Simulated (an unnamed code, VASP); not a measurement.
# ZnCl2 in two plane-wave programs, part 2 of 2

Aim: how closely do two programs agree when they are given the same cell, functional and k mesh? Of the first pair: The structure shown is the start of the unnamed-code relaxation below; VASP solves that cell, so the two are compared at the walk's first step.

VASP 6.6.1 and the unnamed code.

So far: Starting point; the unnamed code: relaxation, PBE; VASP: single point, PBE, start cell, pair 1.

## (3) VASP: single point, PBE, start cell, pair 1 (continued)

Level of this step: PBE; plane waves and PAW (Zn, Cl) (VASP).

Numbers of over 12 decimals in the logs are rounded to 6 here.

Parts of OUTCAR (step 3):

```text
ion  position               nearest neighbor table
   1  0.009  0.498  0.323-   2 2.35   3 2.35   3 2.36   2 2.36
   2  0.000  0.000  0.277-   1 2.35   1 2.36
   3  0.508  0.515  0.369-   1 2.35   1 2.36

  LATTYP: Found a simple monoclinic cell.
 ALAT       =     3.8781479241
 B/A-ratio  =     7.5088775803
 C/A-ratio  =     1.0007769368
 COS(beta)  =    -0.0015935442

 Subroutine GETGRP returns: Found  1 space group operations
 (whereof  1 operations were pure point group operations)

The static configuration has the point symmetry C_1 .

 Found     25 irreducible k-points:

   k-points           NKPTS =     25   k-points in BZ     NKDIM =     25   number of bands    NBANDS=     19

   dimension x,y,z NGX =    28 NGY =   28 NGZ =  192
   dimension x,y,z NGXF=    56 NGYF=   56 NGZF=  384

   ENCUT  =  400.0 eV  29.40 Ry    5.42 a.u.   6.33  6.32 47.49*2*pi/ulx,y,z

   NELECT =      26.0000    total number of electrons

 k-points in reciprocal lattice and weights: Automatic mesh
   0.00000000  0.00000000  0.00000000       0.020
   0.14285714 -0.00000000  0.00000000       0.041
   0.28571429  0.00000000  0.00000000       0.041
   0.42857143 -0.00000000  0.00000000       0.041
   0.00000000  0.14285714  0.00000000       0.041
   0.14285714  0.14285714  0.00000000       0.041
   0.28571429  0.14285714  0.00000000       0.041
   0.42857143  0.14285714  0.00000000       0.041
  -0.42857143  0.14285714  0.00000000       0.041
[...]
-0.28571429  0.42857143  0.00000000       0.041
  -0.14285714  0.42857143  0.00000000       0.041

 dipolmoment           0.000000      0.000000     -0.000649 electrons x Angstroem

 average (electrostatic) potential at core
       1 -43.8504       2-100.2624       3-100.2683

 E-fermi :  -4.7345

 k-point     1 :       0.0000    0.0000    0.0000
  band No.  band energies     occupation
    ...
      9      -7.9150      2.00000
     10      -7.9049      2.00000
     11      -7.0694      2.00000
     12      -6.7269      2.00000
     13      -6.7243      2.00000
     14      -2.7449      0.00000
     15      -0.6931      0.00000
     16       0.8738      0.00000
     17       0.9004      0.00000
     18       1.1905      0.00000
    ...

 k-point     2 :       0.1429   -0.0000    0.0000
  band No.  band energies     occupation
    ...
      9      -8.2109      2.00000
     10      -7.8457      2.00000
     11      -7.0926      2.00000
     12      -6.8906      2.00000
     13      -6.7264      2.00000
     14      -2.4157      0.00000
     15      -0.2825      0.00000
     16       0.9868      0.00000
     17       1.0800      0.00000
     18       1.3837      0.00000
    ...

 k-point     3 :       0.2857    0.0000    0.0000
  band No.  band energies     occupation
    ...
      9      -8.5147      2.00000
     10      -7.7057      2.00000
     11      -7.3310      2.00000
     12      -7.0389      2.00000
     13      -6.7318      2.00000
     14      -1.9671      0.00000
     15       0.6437      0.00000
     16       1.2977      0.00000
     17       1.6063      0.00000
     18       1.9714      0.00000
    ...

  Total       -1.4048681     -1.4007437     -0.7560271     -0.0045162     -0.1062762     -0.0561639
  in kB       -5.1352460     -5.1201700     -2.7635228     -0.0165080     -0.3884738     -0.2052973
  external PRESSURE =      -4.3396463 kB  Pullay stress =       0.0000000 kB

  energy-cutoff  :      400.00
  volume of cell :      438.31
      direct lattice vectors                 reciprocal lattice vectors
     3.881161000  0.000000000  0.000000000     0.257654862 -0.000410585  0.000000000
     0.006180000  3.878143000  0.000000000     0.000000000  0.257855370  0.000000000
     0.000000000  0.000000000 29.120538000     0.000000000  0.000000000  0.034340025

 POSITION                                       TOTAL-FORCE (eV/Angst)
 -----------------------------------------------------------------------------------
      0.03641      1.93134      9.41253        -0.012158      0.023187     -0.009755
      0.00000      0.00000      8.08025         0.027164      0.028300      0.255626
      1.97321      1.99626     10.74051        -0.015005     -0.051488     -0.245871
 -----------------------------------------------------------------------------------
    total drift:                                0.000122     -0.002003     -0.000025

  FREE ENERGIE OF THE ION-ELECTRON SYSTEM (eV)
  ---------------------------------------------------
  free  energy   TOTEN  =        -8.1614197872 eV

  energy  without entropy=       -8.1614197872  energy(sigma->0) =       -8.16141979

 vacuum level on the upper side and lower side of the slab         1.176         1.184

 total charge
# of ion       s       p       d       tot
------------------------------------------
    1        0.439   0.363   9.828  10.630
    2        1.596   3.507   0.000   5.104
    3        1.596   3.508   0.000   5.104
--------------------------------------------------
tot          3.632   7.378   9.828  20.837

[... 3 further parts left out ...]
```

## (4) Comparison

Known differences besides the potentials themselves: the unnamed code cuts the interaction across the vacuum, VASP repeats the sheet with a dipole correction (LDIPOL); the cutoff is 420 eV in the unnamed code and 400 eV in VASP. Total energies have different zeros and are not compared.

Forces (eV/Å; atoms numbered as in POSCAR):

```csv
atom,"unnamed code x, y, z","VASP x, y, z"
Zn1,"-0.013, 0.025, -0.010","-0.012, 0.023, -0.010"
Cl2,"0.027, 0.028, 0.271","0.027, 0.028, 0.256"
Cl3,"-0.015, -0.053, -0.262","-0.015, -0.051, -0.246"
```

The forces differ by 7.5 meV/Å r.m.s., which is 6.2 % of the r.m.s. force of 0.121 eV/Å (both taken over all components). Where the cell holds vacuum, a pressure given here is an average over it and none of the material.

## (5) the unnamed code: relaxation, PBE

This run makes the geometry at which the two programs are then compared.

The structure compared here is the end of the unnamed-code relaxation.

This is the run of step 2 again, met here at its other cell.

## (6) VASP: single point, PBE, relaxed cell, pair 2

The same cell, functional, mesh and smearing now go to VASP, with its own data sets.

The input, INCAR:

```
SYSTEM = ZnCl2
PREC = Accurate
ENCUT = 400
EDIFF = 1E-06
NELM = 120
ISMEAR = -1
SIGMA = 0.05
LREAL = .FALSE.
ALGO = Normal
GGA = PE
NBANDS = 19
LORBIT = 11
LWAVE = .FALSE.
LCHARG = .FALSE.
ISIF = 2
LDIPOL = .TRUE.
IDIPOL = 3
DIPOL = 0.5 0.5 0.323
LVHAR = .TRUE.
LASPH = .TRUE.
GGA_COMPAT = .FALSE.
EFERMI = MIDGAP
NELMDL = -8
KPAR = 2
```

The input, POSCAR:

```
ZnCl2
1.0
    3.7287133364     -0.0007849155      0.0000000000
    0.0051532395      3.7289627525      0.0000000000
    0.0000000000      0.0000000000     29.1205378896
Zn Cl
1 2
Direct
    0.0054296704      0.5041585755      0.3231756970
    0.0053482256      0.0042201703      0.2766415184
    0.5053960240      0.5043741642      0.3697145994
```

The input, KPOINTS:

```
Automatic mesh
0
Gamma
7 7 1
0 0 0
```

Potentials, in the order of the species: Zn and Cl (PBE family, release 64).

On the command line:

```bash
> mpirun -np 2 vasp_std
```

The log of the run:

```text
[... set-up lines as in an earlier step ...]
 entering main loop
       N       E                     dE             d eps       ncg     rms          rms(c)
DAV:   1     0.174232897884E+03    0.17423E+03   -0.79310E+03  1014   0.796E+02
DAV:   2     0.204929723000E+02   -0.15374E+03   -0.14851E+03  1304   0.197E+02
DAV:   3    -0.788879995010E+01   -0.28382E+02   -0.28310E+02  1078   0.857E+01
DAV:   4    -0.877040429379E+01   -0.88160E+00   -0.88084E+00  1273   0.192E+01
[...]
DAV:  20    -0.820900580194E+01   -0.12773E-04   -0.19008E-06  1077   0.218E-02    0.161E-03
DAV:  21    -0.820901075544E+01   -0.49535E-05   -0.63854E-07   958   0.419E-03    0.167E-03
DAV:  22    -0.820901146475E+01   -0.70931E-06   -0.20173E-07  1068   0.116E-02
   1 F= -.82090115E+01 E0= -.82090115E+01  d E =-.274234E-19
```

OUTCAR, selected parts (step 6):

```text
  Total       -0.0563194     -0.0573986     -0.0085207     -0.0027342     -0.0002521     -0.0001770
  in kB       -0.2228547     -0.2271251     -0.0337161     -0.0108191     -0.0009975     -0.0007002
  external PRESSURE =      -0.1612320 kB  Pullay stress =       0.0000000 kB

 POSITION                                       TOTAL-FORCE (eV/Angst)
 -----------------------------------------------------------------------------------
      0.02284      1.87998      9.41105        -0.003543     -0.001589      0.000434
      0.01996      0.01573      8.05595         0.001507      0.000703     -0.030737
      1.88708      1.88040     10.76629         0.002036      0.000886      0.030303
 -----------------------------------------------------------------------------------
    total drift:                               -0.003564     -0.002803      0.000891

  FREE ENERGIE OF THE ION-ELECTRON SYSTEM (eV)
  ---------------------------------------------------
  free  energy   TOTEN  =        -8.2090114648 eV

  energy  without entropy=       -8.2090114648  energy(sigma->0) =       -8.20901146

[... 1 part as in an earlier step ...]

[... 2 further parts left out ...]
[key lines of the parts left out:]
E-fermi :  -4.4068
```

## (7) Differences

Both answers:

```csv
quantity,unnamed code,VASP,difference
gap on the k mesh (eV),4.250,4.260,-0.010
```

The largest component of a force difference here is 20 meV/Å. A gap on the mesh is an upper bound, since the band edges may lie between its points. Where the cell holds vacuum, a pressure given here is an average over it and none of the material.

## (8) What came out

- r.m.s. force difference (single point, PBE, start cell, pair 1): 7.5 meV/Å
- difference in gap on the k mesh (single point, PBE, relaxed cell, pair 2): -0.010 eV
- r.m.s. force difference (single point, PBE, relaxed cell, pair 2): 9.3 meV/Å

What this shows: The r.m.s. force difference is 9.3 meV/Å (single point, PBE, relaxed cell, pair 2), within the 12 meV/Å picked in this series as the mark of a large difference. How closely two codes agree says nothing of how well the functional describes the real material.

[Lines on the potential files, build, host, timing and source positions are cut from VASP's logs without a mark.]

[Logs are printed without paths, hosts, clocks, repeated set-up lines and the standing remarks that a program may print on its own settings, such as how far it seeks lower states.]

[Hosts, paths, dates, database ids (printed as entryN), source tags and the programs' standing remarks are cut or masked in the printed files.]

[VASP runs that did not converge can be left out without a line of their own.]
